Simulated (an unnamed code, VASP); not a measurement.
# TaS2: VASP beside the unnamed code, part 2 of 2

One calculation is typed for both programs; each brings its own data sets. How far apart do they land? The cell is taken from a series of runs on this material, whose earlier steps may have relaxed, scaled, displaced or heated it; both programs get it as it stands.

VASP 6.6.1 and the unnamed code.

So far: Starting point; the unnamed code: zone-centre phonons, PBEsol.

**3. VASP: zone-centre phonons, PBEsol**

Level of this step: PBEsol; plane waves and PAW (Ta_pv, S) (VASP).

The same cell, functional, mesh and smearing now go to VASP, with its own data sets.

Lines of VASP's logs that name or quote its potential files are left out.

Contents of INCAR:

```
SYSTEM = TaS2
PREC = Accurate
ENCUT = 500
EDIFF = 1E-08
NELM = 120
ISMEAR = 1
SIGMA = 0.2
LREAL = .FALSE.
ALGO = Normal
GGA = PS
NBANDS = 17
LASPH = .TRUE.
LORBIT = 11
LWAVE = .FALSE.
LCHARG = .FALSE.
ISIF = 2
IBRION = 8
GGA_COMPAT = .FALSE.
KPAR = 2
```

Contents of POSCAR:

```
TaS2
1.0
    3.3188914758      0.0000000000      0.0000000000
   -1.6594457379      2.8742443305      0.0000000000
    0.0000000000      0.0000000000      5.9372991214
Ta S
1 2
Direct
    0.0000000000      0.0000000000      0.0000000000
    0.3333333333      0.6666666667      0.2593446249
    0.6666666667      0.3333333333      0.7406553751
```

Contents of KPOINTS:

```
Automatic mesh
0
Gamma
15 15 8
0 0 0
```

PAW data sets: Ta_pv and S (PBE family, release 64).

Command:

```sh
$ mpirun -np 2 vasp_std
```

Numbers of over 12 decimals in the logs are rounded to 6 here.

The log of the run:

```text
[banner, memory and clock lines left out]
running    2 mpi-ranks, on    1 nodes
 distrk:  each k-point on    1 cores,    2 groups
 distr:  one band on    1 cores,    1 groups

 POSCAR found type information on POSCAR TaS
 POSCAR found :  2 types and       3 ions
|                                                                             |
|               ----> ADVICE to this user running VASP <----                  |
|                                                                             |
|     You enforced a specific xc type in the INCAR file but a different       |
|     [... a line on the potential file left out ...]
|     I HOPE YOU KNOW WHAT YOU ARE DOING!                                     |
|                                                                             |

 LDA part: xc-table for (Slater+PW92), standard interpolation
 POSCAR, INCAR and KPOINTS ok, starting setup
 FFT: planning ... GRIDC
 FFT: planning ... GRID_SOFT
 FFT: planning ... GRID
 WAVECAR not read
 entering main loop
       N       E                     dE             d eps       ncg     rms          rms(c)
DAV:   1     0.146303884676E+03    0.14630E+03   -0.11388E+04  6536   0.118E+03
DAV:   2    -0.196621121281E+02   -0.16597E+03   -0.16305E+03  8390   0.295E+02
DAV:   3    -0.259470734956E+02   -0.62850E+01   -0.62355E+01  8708   0.553E+01
DAV:   4    -0.260160385078E+02   -0.68965E-01   -0.68899E-01  8681   0.635E+00
DAV:   5    -0.260171718796E+02   -0.11334E-02   -0.11332E-02  9015   0.788E-01    0.200E+01
DAV:   6    -0.247225735703E+02    0.12946E+01   -0.56619E+00  7707   0.148E+01    0.103E+01
DAV:   7    -0.245980506099E+02    0.12452E+00   -0.81797E-01  7446   0.512E+00    0.427E+00
DAV:   8    -0.245792106687E+02    0.18840E-01   -0.16078E-01  8807   0.257E+00    0.974E-01
DAV:   9    -0.245765375858E+02    0.26731E-02   -0.72845E-03  8256   0.635E-01    0.436E-01
DAV:  10    -0.245762137972E+02    0.32379E-03   -0.33839E-03  7770   0.369E-01    0.840E-02
DAV:  11    -0.245762249470E+02   -0.11150E-04   -0.29163E-04  7449   0.105E-01    0.364E-02
DAV:  12    -0.245762378073E+02   -0.12860E-04   -0.39196E-05  8227   0.470E-02    0.132E-02
DAV:  13    -0.245762366220E+02    0.11853E-05   -0.14194E-05  8102   0.251E-02    0.377E-03
DAV:  14    -0.245762367323E+02   -0.11027E-06   -0.10529E-06  8292   0.724E-03    0.281E-03
DAV:  15    -0.245762367055E+02    0.26779E-07   -0.93206E-08  8678   0.236E-03    0.998E-04
DAV:  16    -0.245762367014E+02    0.41036E-08   -0.55383E-09  5184   0.544E-04
   1 F= -.24576237E+02 E0= -.24576044E+02  d E =-.579394E-03
 Linear response reoptimize wavefunctions to high precision
DAV:   1    -0.245762367003E+02    0.11387E-08   -0.10382E-09  6477   0.244E-04
DAV:   2    -0.245762367003E+02   -0.19099E-10   -0.83766E-11  3816   0.750E-05
 Linear response DOF=           4
 Linear response progress:
  Degree of freedom:   1/  4
       N       E                     dE             d eps       ncg     rms          rms(c)
RMM:   1    -0.149246670800E+00   -0.14925E+00    0.11247E+01 17088   0.267E+01
RMM:   2    -0.179360369363E+00   -0.30114E-01   -0.35002E-02 25302   0.156E+00    0.126E-01
RMM:   3    -0.178662235539E+00    0.69813E-03   -0.30525E-03 30858   0.303E-01    0.673E-02
RMM:   4    -0.178001969741E+00    0.66027E-03   -0.30541E-04 33610   0.112E-01    0.235E-02
RMM:   5    -0.177806777324E+00    0.19519E-03   -0.25789E-05 34493   0.294E-02    0.623E-03
RMM:   6    -0.177771104853E+00    0.35672E-04   -0.36078E-06 34856   0.967E-03    0.155E-03
RMM:   7    -0.177766375948E+00    0.47289E-05   -0.17443E-06 35242   0.394E-03    0.454E-04
RMM:   8    -0.177767122792E+00   -0.74684E-06   -0.19600E-06 35156   0.195E-03    0.931E-05
RMM:   9    -0.177767728925E+00   -0.60613E-06   -0.71146E-07 35571   0.104E-03    0.608E-05
RMM:  10    -0.177768225507E+00   -0.49658E-06   -0.64798E-07 35029   0.660E-04    0.375E-05
RMM:  11    -0.177768785642E+00   -0.56014E-06   -0.26980E-07 34705   0.463E-04    0.542E-06
RMM:  12    -0.177768728676E+00    0.56966E-07   -0.30708E-07 36161   0.337E-04    0.651E-06
RMM:  13    -0.177768772623E+00   -0.43947E-07   -0.82624E-08 36529   0.271E-04    0.495E-06
RMM:  14    -0.177768806431E+00   -0.33808E-07   -0.22232E-07 37608   0.231E-04    0.379E-06
RMM:  15    -0.177768874687E+00   -0.68256E-07   -0.51760E-08 36035   0.208E-04    0.107E-06
RMM:  16    -0.177768863754E+00    0.10934E-07   -0.42953E-08 36388   0.188E-04    0.101E-06
RMM:  17    -0.177768866229E+00   -0.24752E-08   -0.30927E-08 32933   0.178E-04    0.126E-06
 first order change of Fermi-energy   0.24146E-04
 force on displaced ion       1 direction 1 :  -9.034   0.000   0.000
 Linear response progress:
  Degree of freedom:   2/  4
       N       E                     dE             d eps       ncg     rms          rms(c)
RMM:   1    -0.181478405570E+00   -0.18148E+00    0.12670E+01  6676   0.276E+01
RMM:   2    -0.213696152634E+00   -0.32218E-01   -0.43752E-02 10054   0.164E+00    0.178E-01
RMM:   3    -0.212595373937E+00    0.11008E-02   -0.54071E-03 11792   0.371E-01    0.109E-01
RMM:   4    -0.211909267049E+00    0.68611E-03   -0.52949E-04 13223   0.135E-01    0.614E-02
RMM:   5    -0.211618162244E+00    0.29110E-03   -0.67161E-05 13769   0.361E-02    0.266E-02
RMM:   6    -0.211500534082E+00    0.11763E-03   -0.87448E-06 12799   0.137E-02    0.234E-03
RMM:   7    -0.211525626409E+00   -0.25092E-04   -0.85942E-07 13212   0.513E-03    0.113E-03
RMM:   8    -0.211526073055E+00   -0.44665E-06   -0.37271E-06 13574   0.221E-03    0.352E-04
RMM:   9    -0.211526273646E+00   -0.20059E-06   -0.39612E-06 13702   0.127E-03    0.107E-04
RMM:  10    -0.211526518625E+00   -0.24498E-06   -0.46087E-06 13854   0.701E-04    0.548E-05
RMM:  11    -0.211526677415E+00   -0.15879E-06   -0.20906E-06 13804   0.499E-04    0.429E-05
RMM:  12    -0.211526683881E+00   -0.64659E-08   -0.11485E-06 14573   0.354E-04    0.810E-06
RMM:  13    -0.211526668800E+00    0.15080E-07   -0.74608E-07 14763   0.285E-04    0.474E-06
RMM:  14    -0.211526689146E+00   -0.20346E-07   -0.53393E-07 14933   0.250E-04    0.288E-06
RMM:  15    -0.211526710772E+00   -0.21626E-07   -0.28556E-07 15420   0.229E-04    0.138E-06
RMM:  16    -0.211526720524E+00   -0.97519E-08   -0.28484E-07 15212   0.215E-04    0.823E-07
RMM:  17    -0.211526726799E+00   -0.62754E-08   -0.11992E-07 15079   0.207E-04    0.236E-07
RMM:  18    -0.211526728854E+00   -0.20549E-08   -0.68865E-08 13801   0.201E-04    0.283E-07
 first order change of Fermi-energy   0.15826E-03
 force on displaced ion       1 direction 3 :   0.000   0.000 -24.648
 Linear response progress:
  Degree of freedom:   3/  4
       N       E                     dE             d eps       ncg     rms          rms(c)
RMM:   1    -0.973704650917E-01   -0.97370E-01    0.17175E-02 75129   0.199E+00
RMM:   2    -0.974245688941E-01   -0.54104E-04   -0.26557E-03 51496   0.352E-01    0.119E-01
RMM:   3    -0.977056305467E-01   -0.28106E-03   -0.27887E-04 56485   0.948E-02    0.626E-02
RMM:   4    -0.980563930455E-01   -0.35076E-03   -0.12341E-04 52277   0.577E-02    0.165E-02
RMM:   5    -0.980395716593E-01    0.16821E-04   -0.87304E-06 58434   0.176E-02    0.497E-03
RMM:   6    -0.980294670412E-01    0.10105E-04   -0.67386E-07 59027   0.377E-03    0.216E-03
RMM:   7    -0.980356869116E-01   -0.62199E-05   -0.16943E-07 58733   0.151E-03    0.281E-04
RMM:   8    -0.980353252031E-01    0.36171E-06    0.48231E-08 62327   0.472E-04    0.116E-04
RMM:   9    -0.980347517091E-01    0.57349E-06   -0.68841E-08 62076   0.241E-04    0.211E-05
RMM:  10    -0.980348366243E-01   -0.84915E-07   -0.31285E-08 63001   0.179E-04    0.150E-05
RMM:  11    -0.980348497844E-01   -0.13160E-07    0.22850E-08 66247   0.165E-04    0.869E-06
RMM:  12    -0.980348410410E-01    0.87435E-08    0.46046E-08 64840   0.161E-04    0.166E-06
 first order change of Fermi-energy   0.27063E-04
 force on displaced ion       2 direction 1 :  -6.445   0.000   0.000
 Linear response progress:
  Degree of freedom:   4/  4
       N       E                     dE             d eps       ncg     rms          rms(c)
RMM:   1    -0.130426303439E+00   -0.13043E+00    0.34138E-02 15794   0.208E+00
RMM:   2    -0.128598873768E+00    0.18274E-02   -0.31840E-03 11556   0.373E-01    0.271E-01
RMM:   3    -0.128714217841E+00   -0.11534E-03   -0.43847E-04 11624   0.115E-01    0.163E-01
RMM:   4    -0.128846563284E+00   -0.13235E-03   -0.88326E-05 11632   0.497E-02    0.723E-02
RMM:   5    -0.128958582336E+00   -0.11202E-03   -0.23865E-05 11358   0.282E-02    0.126E-02
RMM:   6    -0.128940695590E+00    0.17887E-04   -0.23453E-06 12198   0.987E-03    0.406E-03
RMM:   7    -0.128929756558E+00    0.10939E-04   -0.44776E-07 11770   0.341E-03    0.164E-03
RMM:   8    -0.128935951732E+00   -0.61952E-05   -0.37892E-07 11882   0.138E-03    0.419E-04
RMM:   9    -0.128935402761E+00    0.54897E-06    0.76192E-08 13098   0.572E-04    0.150E-04
RMM:  10    -0.128934950800E+00    0.45196E-06   -0.12863E-07 12402   0.327E-04    0.286E-05
RMM:  11    -0.128935073537E+00   -0.12274E-06   -0.18080E-07 13643   0.221E-04    0.234E-05
RMM:  12    -0.128935090687E+00   -0.17149E-07    0.78743E-09 13429   0.191E-04    0.101E-05
RMM:  13    -0.128935119173E+00   -0.28487E-07   -0.63481E-08 13305   0.187E-04    0.298E-06
RMM:  14    -0.128935111568E+00    0.76057E-08   -0.87751E-08 13758   0.182E-04    0.108E-06
 first order change of Fermi-energy  -0.26632E+00
 force on displaced ion       2 direction 3 :   0.000   0.000 -14.281
 Linear response finished
```

Parts of OUTCAR (step 3):

```text
ion  position               nearest neighbor table
   1  0.000  0.000  0.000-   2 2.46   3 2.46   3 2.46   2 2.46   3 2.46   2 2.46
   2  0.333  0.667  0.259-   1 2.46   1 2.46   1 2.46
   3  0.667  0.333  0.741-   1 2.46   1 2.46   1 2.46

  LATTYP: Found a hexagonal cell.
 ALAT       =     3.3188914758
 C/A-ratio  =     1.7889404232

 Subroutine GETGRP returns: Found 12 space group operations
 (whereof 12 operations were pure point group operations)

The static configuration has the point symmetry D_3d.

 Found    192 irreducible k-points:

   k-points           NKPTS =    192   k-points in BZ     NKDIM =    192   number of bands    NBANDS=     17

   dimension x,y,z NGX =    24 NGY =   24 NGZ =   48
   dimension x,y,z NGXF=    48 NGYF=   48 NGZF=   96

   ENCUT  =  500.0 eV  36.75 Ry    6.06 a.u.   6.05  6.05 10.83*2*pi/ulx,y,z

   NELECT =      23.0000    total number of electrons

 k-points in reciprocal lattice and weights: Automatic mesh
   0.00000000  0.00000000  0.00000000       0.001
   0.06666667  0.00000000  0.00000000       0.003
   0.13333333  0.00000000  0.00000000       0.003
   0.20000000 -0.00000000  0.00000000       0.003
   0.26666667  0.00000000  0.00000000       0.003
   0.33333333  0.00000000  0.00000000       0.003
   0.40000000  0.00000000  0.00000000       0.003
   0.46666667 -0.00000000  0.00000000       0.003
   0.06666667  0.06666667  0.00000000       0.003
[...]
0.33333333  0.26666667  0.50000000       0.007
   0.33333333  0.33333333  0.50000000       0.001

 average (electrostatic) potential at core
       1 -37.6868       2 -86.2896       3 -86.2896

  Total        0.0251467      0.0251467      0.0643391      0.0000000     -0.0000000     -0.0000000
  in kB        0.7113537      0.7113537      1.8200364      0.0000000     -0.0000000     -0.0000000
  external PRESSURE =       1.0809146 kB  Pullay stress =       0.0000000 kB

  energy-cutoff  :      500.00
  volume of cell :       56.64
      direct lattice vectors                 reciprocal lattice vectors
     3.318891476  0.000000000  0.000000000     0.301305423  0.173958767  0.000000000
    -1.659445738  2.874244330  0.000000000     0.000000000  0.347917534  0.000000000
     0.000000000  0.000000000  5.937299121     0.000000000  0.000000000  0.168426751

 POSITION                                       TOTAL-FORCE (eV/Angst)
 -----------------------------------------------------------------------------------
      0.00000      0.00000      0.00000         0.000000     -0.000000     -0.000000
     -0.00000      1.91616      1.53981        -0.000000     -0.000000      0.023734
      1.65945      0.95808      4.39749         0.000000      0.000000     -0.023734
 -----------------------------------------------------------------------------------
    total drift:                                0.000000      0.000000     -0.000000

 Eigenvectors and eigenvalues of the dynamical matrix
 ----------------------------------------------------

   1 f  =   11.278133 THz    70.862602 2PiTHz  376.198038 cm-1    46.642591 meV
             X         Y         Z           dx          dy          dz
      0.000000  0.000000  0.000000    -0.000000    0.000000   -0.511600
     -0.000000  1.916163  1.539807    -0.000000    0.000000    0.607563
      1.659446  0.958081  4.397493     0.000000   -0.000000    0.607563

   2 f  =   11.125871 THz    69.905906 2PiTHz  371.119094 cm-1    46.012883 meV
             X         Y         Z           dx          dy          dz
      0.000000  0.000000  0.000000    -0.000000   -0.000000   -0.000000
     -0.000000  1.916163  1.539807    -0.000000    0.000000    0.707107
      1.659446  0.958081  4.397493     0.000000    0.000000   -0.707107

   3 f  =    7.989546 THz    50.199797 2PiTHz  266.502565 cm-1    33.042092 meV
             X         Y         Z           dx          dy          dz
      0.000000  0.000000  0.000000    -0.000000   -0.000000    0.000000
     -0.000000  1.916163  1.539807     0.000001    0.707107    0.000000
      1.659446  0.958081  4.397493    -0.000001   -0.707107   -0.000000

   4 f  =    7.989546 THz    50.199797 2PiTHz  266.502565 cm-1    33.042092 meV
             X         Y         Z           dx          dy          dz
      0.000000  0.000000  0.000000     0.000000   -0.000000   -0.000000
     -0.000000  1.916163  1.539807     0.707107   -0.000001    0.000000
      1.659446  0.958081  4.397493    -0.707107    0.000001   -0.000000

   5 f  =    6.826922 THz    42.894817 2PiTHz  227.721610 cm-1    28.233869 meV
             X         Y         Z           dx          dy          dz
      0.000000  0.000000  0.000000    -0.000004   -0.511660   -0.000000
     -0.000000  1.916163  1.539807     0.000004    0.607538   -0.000000
      1.659446  0.958081  4.397493     0.000004    0.607538    0.000000

   6 f  =    6.826922 THz    42.894817 2PiTHz  227.721610 cm-1    28.233869 meV
             X         Y         Z           dx          dy          dz
      0.000000  0.000000  0.000000     0.511660   -0.000004   -0.000000
     -0.000000  1.916163  1.539807    -0.607538    0.000004    0.000000
      1.659446  0.958081  4.397493    -0.607538    0.000004   -0.000000

   7 f/i=    0.000732 THz     0.004597 2PiTHz    0.024402 cm-1     0.003026 meV
             X         Y         Z           dx          dy          dz
      0.000000  0.000000  0.000000     0.000000    0.000000    0.859224
     -0.000000  1.916163  1.539807     0.000000    0.000000    0.361756
      1.659446  0.958081  4.397493     0.000000    0.000000    0.361756

   8 f/i=    0.000915 THz     0.005747 2PiTHz    0.030510 cm-1     0.003783 meV
             X         Y         Z           dx          dy          dz
      0.000000  0.000000  0.000000    -0.858065    0.043915    0.000000
     -0.000000  1.916163  1.539807    -0.361325    0.018492    0.000000
      1.659446  0.958081  4.397493    -0.361325    0.018492    0.000000

   9 f/i=    0.000915 THz     0.005747 2PiTHz    0.030510 cm-1     0.003783 meV
             X         Y         Z           dx          dy          dz
      0.000000  0.000000  0.000000    -0.043915   -0.858065    0.000000
     -0.000000  1.916163  1.539807    -0.018492   -0.361325    0.000000
      1.659446  0.958081  4.397493    -0.018492   -0.361325    0.000000

 ELASTIC MODULI CONTR FROM IONIC RELAXATION (kBar)
 Direction    XX          YY          ZZ          XY          YZ          ZX
 --------------------------------------------------------------------------------
 XX        -651.3929   -318.3869   -978.0412     -0.0000    425.3664      0.0000
 YY        -318.3869   -651.3929   -978.0412     -0.0000   -425.3664      0.0000
 ZZ        -978.0412   -978.0412  -1972.7458     -0.0000      0.0000      0.0000
 XY          -0.0000     -0.0000     -0.0000   -166.5030     -0.0000    392.6205
 YZ         425.3664   -425.3664      0.0000     -0.0000  -1086.6865      0.0000
 ZX           0.0000      0.0000      0.0000    392.6205      0.0000   -925.8145
 --------------------------------------------------------------------------------
```

This run has no spin polarisation. Its electron count is odd, so without a moment it is a metal by construction.

**4. Differences**

Known differences besides the potentials themselves: the data sets hold 25 valence electrons in the unnamed code (on its PAW soft_1 files) and 23 in VASP; the cutoff is 420 eV in the unnamed code and 500 eV in VASP; the unnamed code makes its cores anew for this functional, VASP keeps those of its PBE data sets. Total energies have different zeros and are not compared.

Both answers:

```
                  quantity  unnamed  VASP  difference
optical mode 1 to 2 (cm⁻¹)   227.9  227.7     +0.07 %
optical mode 3 to 4 (cm⁻¹)   266.1  266.5     -0.16 %
     optical mode 5 (cm⁻¹)   369.8  371.1     -0.34 %
     optical mode 6 (cm⁻¹)   375.4  376.2     -0.21 %
```

Modes are paired by rising frequency, not by their patterns, so a pair may set unlike modes beside each other; they are those without the splitting of longitudinal modes.

**5. Summary of results**

```
r.m.s. difference of the optical zone-centre modes, each program's sorted by frequency (zone-centre phonons, PBEsol) : 0.67 cm⁻¹
```

What this shows: The r.m.s. difference of the optical zone-centre modes, each program's sorted by frequency is 0.67 cm⁻¹ (zone-centre phonons, PBEsol). The data sets hold unlike numbers of valence electrons (25 in the unnamed code and 23 in VASP), so part of the differences may come from the potentials. Such differences can come from data sets, numerical settings and the points named under the comparisons, not from the functional's error against experiment.

[Lines on the potential files, build, host, timing and source positions are cut from VASP's logs without a mark.]

[Logs are printed without paths, hosts, clocks, repeated set-up lines and the standing remarks that a program may print on its own settings, such as how far it seeks lower states.]

[Hosts, paths, dates, database ids (printed as entryN), source tags and the programs' standing remarks are cut or masked in the printed files.]

[VASP runs that did not converge can be left out without a line of their own.]
